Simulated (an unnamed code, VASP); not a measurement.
# BiAs in two plane-wave programs

One calculation is typed for both programs; each brings its own data sets and cutoff. How far apart do they land? The cell is invented: As first built, before any earlier steps moved the atoms: it takes the AlAs structure with some of its atoms replaced by other elements, volume scaled by an estimate. It may not be a known or stable phase. The cell is taken from a series of runs on this material, whose earlier steps may have relaxed or scaled it; both programs get it as it stands.

Main program and level: unnamed code; plane waves, with VASP 6.6.1 beside it; single point at LDA.

## 1. Set-up

Symmetry: P6_3mc, No. 186, hexagonal system. The conventional cell has a = 5.072 Å, b = 5.072 Å, c = 6.342 Å, α = 90.00°, β = 90.00°, γ = 120.00°. Bi has 4 As at 2.79 to 2.95 Å nearest. Nearest to As lie 4 Bi at 2.79 to 2.95 Å. As first built, before any earlier steps moved the atoms: sites of the AlAs structure (space group 186) filled with other elements, volume scaled by an estimate. Farther neighbours are not listed.

Structure file:

```cif
data_structure
_symmetry_space_group_name_H-M 'P 1'
_symmetry_Int_Tables_number 1
_cell_length_a 5.0716
_cell_length_b 5.0716
_cell_length_c 6.3422
_cell_angle_alpha 90.000
_cell_angle_beta 90.000
_cell_angle_gamma 120.000
_cell_volume 141.27
loop_
_atom_site_label
_atom_site_type_symbol
_atom_site_fract_x
_atom_site_fract_y
_atom_site_fract_z
_atom_site_occupancy
Bi1 Bi 0.33333 0.66667 0.96817 1
Bi2 Bi 0.66667 0.33333 0.46817 1
As3 As 0.33333 0.66667 0.40783 1
As4 As 0.66667 0.33333 0.90783 1
```

## 2. VASP: single point, LDA

With cell and atoms fixed, the geometry can't cause a difference; cores, projectors, grids and the points listed under the comparison can.

Lines of VASP's logs that name or quote its potential files are left out.

INCAR

```
SYSTEM = BiAs
PREC = Accurate
ENCUT = 520
EDIFF = 1E-06
NELM = 100
ISMEAR = 0
SIGMA = 0.02
LREAL = .FALSE.
ALGO = Normal
GGA = CA
NBANDS = 28
LORBIT = 11
LWAVE = .FALSE.
LCHARG = .FALSE.
KPAR = 2
ISIF = 2
```

POSCAR

```
BiAs
1.0
    5.0716037739     -0.0000000910      0.0000000000
   -2.5358025406      4.3921383167      0.0000000000
    0.0000000000      0.0000000000      6.3422180812
Bi As
2 2
Direct
    0.3333333300      0.6666666700      0.9681709195
    0.6666666700      0.3333333300      0.4681709195
    0.3333333300      0.6666666700      0.4078290805
    0.6666666700      0.3333333300      0.9078290805
```

KPOINTS

```
Automatic mesh
0
Gamma
3 3 2
0 0 0
```

PAW data sets: Bi_d_GW and As_GW (LDA family, release 64).

The run is started by

```
$ mpirun -np 2 vasp_std
```

Numbers of over 12 decimals in the logs are rounded to 6 here.

What it wrote:

```text
[banner, memory and clock lines left out]
running    2 mpi-ranks, on    1 nodes
 distrk:  each k-point on    1 cores,    2 groups
 distr:  one band on    1 cores,    1 groups

 POSCAR found type information on POSCAR BiAs
 POSCAR found :  2 types and       4 ions
 LDA part: xc-table for (Slater(with rela. corr.)+CA(PZ))
 , standard interpolation
 POSCAR, INCAR and KPOINTS ok, starting setup
 FFT: planning ... GRIDC
 FFT: planning ... GRID_SOFT
 FFT: planning ... GRID
 WAVECAR not read
 entering main loop
       N       E                     dE             d eps       ncg     rms          rms(c)
DAV:   1     0.511679678369E+03    0.51168E+03   -0.25781E+04   496   0.209E+03
DAV:   2     0.426744194527E+02   -0.46901E+03   -0.45518E+03   424   0.614E+02
DAV:   3    -0.162432625556E+02   -0.58918E+02   -0.56818E+02   568   0.242E+02
DAV:   4    -0.193642963469E+02   -0.31210E+01   -0.30954E+01   528   0.516E+01
DAV:   5    -0.194288246629E+02   -0.64528E-01   -0.64478E-01   516   0.756E+00    0.570E+00
DAV:   6    -0.190428381395E+02    0.38599E+00   -0.13332E+00   524   0.797E+00    0.301E+00
DAV:   7    -0.190340322539E+02    0.88059E-02   -0.12143E-01   428   0.211E+00    0.153E+00
DAV:   8    -0.190277469348E+02    0.62853E-02   -0.21114E-02   524   0.180E+00    0.115E-01
DAV:   9    -0.190273405779E+02    0.40636E-03   -0.45511E-03   492   0.780E-01    0.434E-02
DAV:  10    -0.190273668432E+02   -0.26265E-04   -0.21745E-04   416   0.938E-02    0.152E-02
DAV:  11    -0.190273769381E+02   -0.10095E-04   -0.49279E-05   536   0.658E-02    0.483E-03
DAV:  12    -0.190273772066E+02   -0.26857E-06   -0.23411E-06   276   0.158E-02
   1 F= -.19027377E+02 E0= -.19027377E+02  d E =-.239613E-34
```

OUTCAR, selected parts (step 2):

```text
ion  position               nearest neighbor table
   1  0.333  0.667  0.968-   3 2.79   4 2.95   4 2.95   4 2.95
   2  0.667  0.333  0.468-   4 2.79   3 2.95   3 2.95   3 2.95
   3  0.333  0.667  0.408-   1 2.79   2 2.95   2 2.95   2 2.95
   4  0.667  0.333  0.908-   2 2.79   1 2.95   1 2.95   1 2.95

  LATTYP: Found a hexagonal cell.
 ALAT       =     5.0716037739
 C/A-ratio  =     1.2505350110

 Subroutine GETGRP returns: Found 12 space group operations
 (whereof  6 operations were pure point group operations)

The static configuration has the point symmetry C_3v.
 The point group associated with its full space group is C_6v.

 Found      6 irreducible k-points:

   k-points           NKPTS =      6   k-points in BZ     NKDIM =      6   number of bands    NBANDS=     28

   dimension x,y,z NGX =    40 NGY =   40 NGZ =   48
   dimension x,y,z NGXF=    80 NGYF=   80 NGZF=   96

   ENCUT  =  520.0 eV  38.22 Ry    6.18 a.u.   9.43  9.43 11.79*2*pi/ulx,y,z

   NELECT =      44.0000    total number of electrons

 k-points in reciprocal lattice and weights: Automatic mesh
   0.00000000  0.00000000  0.00000000       0.056
   0.33333333  0.00000000  0.00000000       0.333
   0.33333333  0.33333333  0.00000000       0.111
   0.00000000  0.00000000  0.50000000       0.056
   0.33333333  0.00000000  0.50000000       0.333
   0.33333333  0.33333333  0.50000000       0.111

 average (electrostatic) potential at core
       1 -59.0558       2 -59.0558       3 -55.8671       4 -55.8671

 E-fermi :   2.0932

 k-point     1 :       0.0000    0.0000    0.0000
  band No.  band energies     occupation
    ...
     18      -1.1270      2.00000
     19      -1.1270      2.00000
     20       0.4786      2.00000
     21       0.5803      2.00000
     22       0.5803      2.00000
     23       2.4694      0.00000
     24       2.4694      0.00000
     25       4.5648      0.00000
     26       4.5648      0.00000
     27       5.2942      0.00000
    ...

 k-point     2 :       0.3333    0.0000    0.0000
  band No.  band energies     occupation
    ...
     18      -1.7242      2.00000
     19      -0.6332      2.00000
     20      -0.1611      2.00000
     21       0.0409      2.00000
     22       1.3821      2.00000
     23       3.1298      0.00000
     24       4.0095      0.00000
     25       4.9326      0.00000
     26       5.6975      0.00000
     27       6.2095      0.00000
    ...

 k-point     3 :       0.3333    0.3333    0.0000
  band No.  band energies     occupation
    ...
     18      -1.5447      2.00000
     19      -1.5447      2.00000
     20      -0.6594      2.00000
     21       1.9215      2.00000
     22       1.9215      2.00000
     23       3.7146      0.00000
     24       3.7146      0.00000
     25       4.4151      0.00000
     26       6.0045      0.00000
     27       6.4675      0.00000
    ...

  Total       -4.5404711     -4.5404723      0.9595086      0.0000008      0.0000000      0.0000000
  in kB      -51.4930965    -51.4931097     10.8817056      0.0000086      0.0000000      0.0000000
  external PRESSURE =     -30.7015002 kB  Pullay stress =       0.0000000 kB

  energy-cutoff  :      520.00
  volume of cell :      141.27
      direct lattice vectors                 reciprocal lattice vectors
     5.071603774 -0.000000091  0.000000000     0.197176289  0.113839797  0.000000000
    -2.535802541  4.392138317  0.000000000     0.000000004  0.227679535  0.000000000
     0.000000000  0.000000000  6.342218081     0.000000000  0.000000000  0.157673544

 POSITION                                       TOTAL-FORCE (eV/Angst)
 -----------------------------------------------------------------------------------
     -0.00000      2.92809      6.14035         0.000000     -0.000000      0.181500
      2.53580      1.46405      2.96924        -0.000000      0.000000      0.181500
     -0.00000      2.92809      2.58654         0.000000      0.000000     -0.181500
      2.53580      1.46405      5.75765        -0.000000     -0.000000     -0.181500
 -----------------------------------------------------------------------------------
    total drift:                               -0.000037      0.000021     -0.001710

  FREE ENERGIE OF THE ION-ELECTRON SYSTEM (eV)
  ---------------------------------------------------
  free  energy   TOTEN  =       -19.0273772066 eV

  energy  without entropy=      -19.0273772066  energy(sigma->0) =      -19.02737721

 total charge
# of ion       s       p       d       f       tot
--------------------------------------------------
    1        3.590   1.225   9.937   0.017  14.769
    2        3.590   1.225   9.937   0.017  14.769
    3        1.296   1.365   0.020   0.000   2.681
    4        1.296   1.365   0.020   0.000   2.681
--------------------------------------------------
tot          9.772   5.181  19.913   0.034  34.900

[... 3 further parts left out ...]
```

The run ends at a pressure of -3.07 GPa, with forces up to 0.18 eV/Å.

## 3. The unnamed code: single point, LDA

The unnamed code runs on its default PAW (the set named soft_2) files.

The same cell, functional (in two slightly different forms), mesh and smearing now go to the unnamed code, which takes its cutoff from its data sets.

input.yaml

```yaml
crystal:
  lattice:
    - [5.0716037739, -9.1e-08, 0.0]
    - [-2.5358025406, 4.3921383167, 0.0]
    - [0.0, 0.0, 6.3422180812]
  atoms:
    - { symbol: Bi, position: [0.33333333, 0.66666667, 0.9681709195] }
    - { symbol: Bi, position: [0.66666667, 0.33333333, 0.4681709195] }
    - { symbol: As, position: [0.33333333, 0.66666667, 0.4078290805] }
    - { symbol: As, position: [0.66666667, 0.33333333, 0.9078290805] }
hamiltonian:
  xc: lda
  pseudopotentials: { kind: paw }
kpoints:
  mp_grid: { grid: [3, 3, 2] }
  band_path:
    path:
      - [0.0, 0.0, 0.0]
      - [0.13333, 0.0, 0.0]
      - [0.3, 0.0, 0.0]
      - [0.46667, 0.0, 0.0]
      - [0.46667, 0.06667, 0.0]
      - [0.41111, 0.17778, 0.0]
      - [0.38889, 0.22222, 0.0]
      - [0.35556, 0.28889, 0.0]
      - [0.28889, 0.28889, 0.0]
      - [0.17778, 0.17778, 0.0]
      - [0.08889, 0.08889, 0.0]
      - [0.06667, 0.06667, 0.0]
      - [0.0, 0.0, 0.03333]
      - [0.0, 0.0, 0.2]
      - [0.0, 0.0, 0.36667]
      - [0.0, 0.0, 0.5]
      - [0.16667, 0.0, 0.5]
      - [0.3, 0.0, 0.5]
      - [0.46667, 0.0, 0.5]
      - [0.46667, 0.06667, 0.5]
      - [0.41111, 0.17778, 0.5]
      - [0.35556, 0.28889, 0.5]
      - [0.28889, 0.28889, 0.5]
      - [0.17778, 0.17778, 0.5]
      - [0.06667, 0.06667, 0.5]
      - [0.5, 0.0, 0.46667]
      - [0.5, 0.0, 0.3]
      - [0.5, 0.0, 0.13333]
      - [0.33333, 0.33333, 0.0]
      - [0.33333, 0.33333, 0.16667]
      - [0.33333, 0.33333, 0.33333]
      - [0.33333, 0.33333, 0.5]
    npoints: 1
scf:
  occupations: { method: gaussian, width: 0.02 }
  n_extra_bands: 8
output:
  forces: true
  stress: true
  eigenvalues: true
```

The run is started by

```
$ dft run input.yaml --threads 2 --pin off --max-ram 4608MiB --backend cpu --events-out ev --progress --plain --runs-dir out
```

What it wrote:

```text
Warning: the atoms were moved onto the symmetric positions of the space group found under crystal.symmetry.tolerance 1.0e-5 (fractional; no operation is sought that the atoms, as they stand in a round, miss by more than twice it, and no atom is moved by as much as it), and the run uses the moved positions. Before a round's move an operation carried an atom to 5.07e-8 Å from where it should land, the largest such dist [...]
scf.n_extra_bands = 8 over 30 filled bands (N_el = 60.0): the run solves 38 bands
Engine: dft, aarch64-unknown-linux-gnu
Pseudopotentials: kind: paw
Pseudopotential: Bi, paw, valence charge 15, recommended cutoff 420 eV (normal), Bi.paw
Pseudopotential: As, paw, valence charge 15, recommended cutoff 420 eV (normal), As.paw
Functional definition: SPW92
  exchange = slater_x
  correlation = pw_c
Crystal: 4 atoms, lattice volume = 141.274 Å³
Basis set: ecut = 420 eV, 2763 PW (Γ)
Bands: 38, of which v1, the nominal top of the filled ones, is band 30 counted from 1 (29 counted from 0)
Symmetry: 12 space group operations
Space group: P63mc (ITA 186), of the structure as read, at distance tolerance 5.2e-5 Å
k-points: 6 of 18
Non-local potential: Bi, projectors of the file, l = 0: 2, l = 1: 2, l = 2: 2, l = 3: 2
Non-local potential: As, projectors of the file, l = 0: 2, l = 1: 2, l = 2: 3, l = 3: 1
PAW form: soft (Blöchl's): semilocal exchange-correlation on the pseudo side does not see the compensation charge
PAW frozen core: Bi, regenerated for the run's functional, and the local potential with it (the file was generated under x = pbe(κ = 0.804, μ = 0.219515), c = pbe(β = 0.066725))
PAW frozen core: As, regenerated for the run's functional, and the local potential with it (the file was generated under x = pbe(κ = 0.804, μ = 0.219515), c = pbe(β = 0.066725))
PAW one-centre angular grid: Bi, 590 points (default); XC on 64 Gauss nodes
PAW one-centre angular grid: As, 590 points (default); XC on 64 Gauss nodes
Initial density: superposition of atomic densities (neutral atoms: chi_scale 0, normalization atom), corrected by the library's trained network
Initial wavefunctions: pseudopotential atomic-orbital guess
Functional: x = slater, c = lda
SCF iter   1: F=—  HF=-33718.181574 eV  |F-HF|=—  |Δ(HF+E_count)|=         —  Δρ=3.75e-3  dr2=1.61e-2  ethr=1.77e-3  ⟨swp⟩=7.7  Hψ=999  notcnv=0
preconditioner: auto → Resta (q_TF=auto, 2.365 Å⁻¹)  ε∞=3.5  [insulator: Δε(μ)=0.548 eV  Ē_g=8.901 eV  σ=0.020 eV  W_gap=1.00  n_scr=22 (ndim 8)  ℏωp=14.0 eV  f_vac=0.138  D(μ)=0.00/eV (n_scr^D=0)  ε∞_Penn≈3.5]
SCF iter   2: F=—  HF=-33718.176829 eV  |F-HF|=—  |Δ(HF+E_count)|=   4.75e-3  Δρ=2.07e-3  dr2=3.93e-3  ethr=2.68e-5  ⟨swp⟩=2.5  Hψ=341  notcnv=0  defer=14
SCF iter   3: F=—  HF=-33718.176070 eV  |F-HF|=—  |Δ(HF+E_count)|=   7.58e-4  Δρ=4.87e-4  dr2=6.44e-4  ethr=6.55e-6  ⟨swp⟩=3.0  Hψ=350  notcnv=0  defer=14
SCF iter   4: F=—  HF=-33718.175900 eV  |F-HF|=—  |Δ(HF+E_count)|=   1.70e-4  Δρ=1.47e-4  dr2=2.72e-5  ethr=1.07e-6  ⟨swp⟩=2.2  Hψ=394  notcnv=0  defer=14
SCF iter   5: F=—  HF=-33718.175905 eV  |F-HF|=—  |Δ(HF+E_count)|=   4.86e-6  Δρ=6.12e-5  dr2=3.97e-6  ethr=4.53e-8  ⟨swp⟩=2.0  Hψ=394  notcnv=0  defer=14
SCF iter   6: F=—  HF=-33718.175898 eV  |F-HF|=—  |Δ(HF+E_count)|=   6.89e-6  Δρ=1.74e-5  dr2=4.27e-7  ethr=6.62e-9  ⟨swp⟩=2.0  Hψ=394  notcnv=0  defer=14
SCF iter   7: F=-33718.175898 eV  HF=-33718.175898 eV  |F-HF|=5.23e-8  |Δ(HF+E_count)|=   1.57e-7  Δρ=6.37e-6  dr2=3.92e-8  ethr=1.67e-10  ⟨swp⟩=9.5  Hψ=1105  notcnv=0
SCF 1 converged in 7 iterations: F = -33718.175898 eV  dr2 = 3.92e-8
  greatest PAW one-centre occupation: 0.999 electrons in one spin orbital (limit 2), on the As atom at site 3 (counted from 0), in its partial waves of l = 2
NSCF: frozen V_eff on 32 k-points
SCF converged after 7 iterations
Free energy (F): -33718.175898 eV
Harris-Foulkes:  -33718.175898 eV  (|F-HF|=5.23e-8)
Internal energy: -33718.175898 eV  (E = F + TS)
E sigma→0 (E₀):  -33718.175898 eV
Fermi energy:    7.023251 eV
--- Per-component energies (eV) ---
  E_band       = -867.032745
  E_kinetic    = 809.329158
  E_local      = -7808.216498  (includes V_loc(G=0)·N_el)
  E_nonlocal   = -203.713070
  E_hartree    = 3451.430360
  E_xc         = -457.287839
  E_vxc        = -446.067506  (∫ρ·V_xc dr)
  E_paw        = -24210.817195  (= ΣΔE_a)
  E_vpaw       = -121.213191  (= ΣTr[D̂ρ^β])
  E_aug_tail   = -0.001033  (compensation charges beyond the density's cutoff)
  E_ewald      = -5303.040473
  E_core_change = 4.140690  (= ΣΔE_core)
  E_smearing   = -0.000000  (= −TS)
  E_closure    = -0.000000  (closes the sum)
  Σ components = -33718.175898   (vs F -33718.175898, Δ=0.00e0)
--- Forces (eV/Å), atoms counted from 1 ---
  atom   1  Bi     0.00000000    -0.00000000     0.19798147
  atom   2  Bi    -0.00000000     0.00000000     0.19798147
  atom   3  As     0.00000000    -0.00000000    -0.19798146
  atom   4  As    -0.00000000     0.00000000    -0.19798146
  max |Σ_I F_I| component: 1.59e-8 eV/Å
--- Stress (GPa, compression-positive) ---
       -5.150779       0.000000       0.000000
        0.000000      -5.150779       0.000000
       -0.000000      -0.000000       1.065018
  P = ⅓ Tr σ = -3.0788 GPa (-30.788 kbar)
--- Band table (eV; the first three rows and the last of 6) ---
  k-point 0: bands = [... 26 lower, 3.7077, 5.3113, 5.4113, 5.4113, 7.3023, 7.3023, 9.3940, 9.3940, ... 4 higher]
  k-point 1: bands = [... 26 lower, 4.4091, 4.4091, 5.0276, 5.0276, 8.1778, 8.1778, 8.1778, 8.1778, ... 4 higher]
  k-point 2: bands = [... 26 lower, 4.2008, 4.6658, 4.8725, 6.2044, 7.9551, 8.8415, 9.7553, 10.5250, ... 4 higher]
  k-point 5: bands = [... 26 lower, 5.3892, 5.3892, 6.5869, 6.5869, 7.8059, 7.8059, 8.2820, 8.2820, ... 4 higher]
```

Elapsed: 4.9 s, on 2 threads of Arm Neoverse V2, shared host; peak memory 0.38 GiB.

## 4. Comparison

Known differences besides the PAW data sets themselves: the two LDA forms differ slightly; the data sets hold 60 valence electrons in the unnamed code (default PAW (the set named soft_2) files) and 44 in VASP; the cutoff is 420 eV in the unnamed code and 520 eV in VASP; the unnamed code makes its cores anew for this functional, VASP keeps those of its LDA data sets. Total energies have different zeros and are not compared.

The two programs side by side:

| quantity | unnamed code | VASP | difference |
| --- | --- | --- | --- |
| pressure (GPa) | -3.08 | -3.07 | -0.01 |
| gap on the k mesh (eV) | 0.559 | 0.548 | +0.011 |

Forces (eV/Å; atoms numbered as in POSCAR):

| atom | unnamed code x, y, z | VASP x, y, z |
| --- | --- | --- |
| Bi1 | 0.000, 0.000, 0.198 | 0.000, 0.000, 0.181 |
| Bi2 | 0.000, 0.000, 0.198 | 0.000, 0.000, 0.181 |
| As3 | 0.000, 0.000, -0.198 | 0.000, 0.000, -0.181 |
| As4 | 0.000, 0.000, -0.198 | 0.000, 0.000, -0.181 |

The forces differ by 9.5 meV/Å r.m.s., which is 9.1 % of the r.m.s. force of 0.10 eV/Å (both taken over all components). The unnamed code's pressure holds a Pulay correction of 0.02 GPa; VASP's holds none.

## 5. Results

```json
{
 "r.m.s. force difference (single point, LDA)": "9.5 meV/Å"
}
```

The r.m.s. force difference is 9.5 meV/Å (single point, LDA), within the 12 meV/Å picked in this series as the mark of a large difference. How closely two codes agree says nothing of how well the functional describes the real material.

[Lines on the potential files, build, host, timing and source positions are cut from VASP's logs without a mark.]

[Logs are printed without paths, hosts, clocks, repeated set-up lines and the standing remarks that a program may print on its own settings, such as how far it seeks lower states.]

[Hosts, paths, dates, database ids (printed as entryN), source tags and the programs' standing remarks are cut or masked in the printed files.]
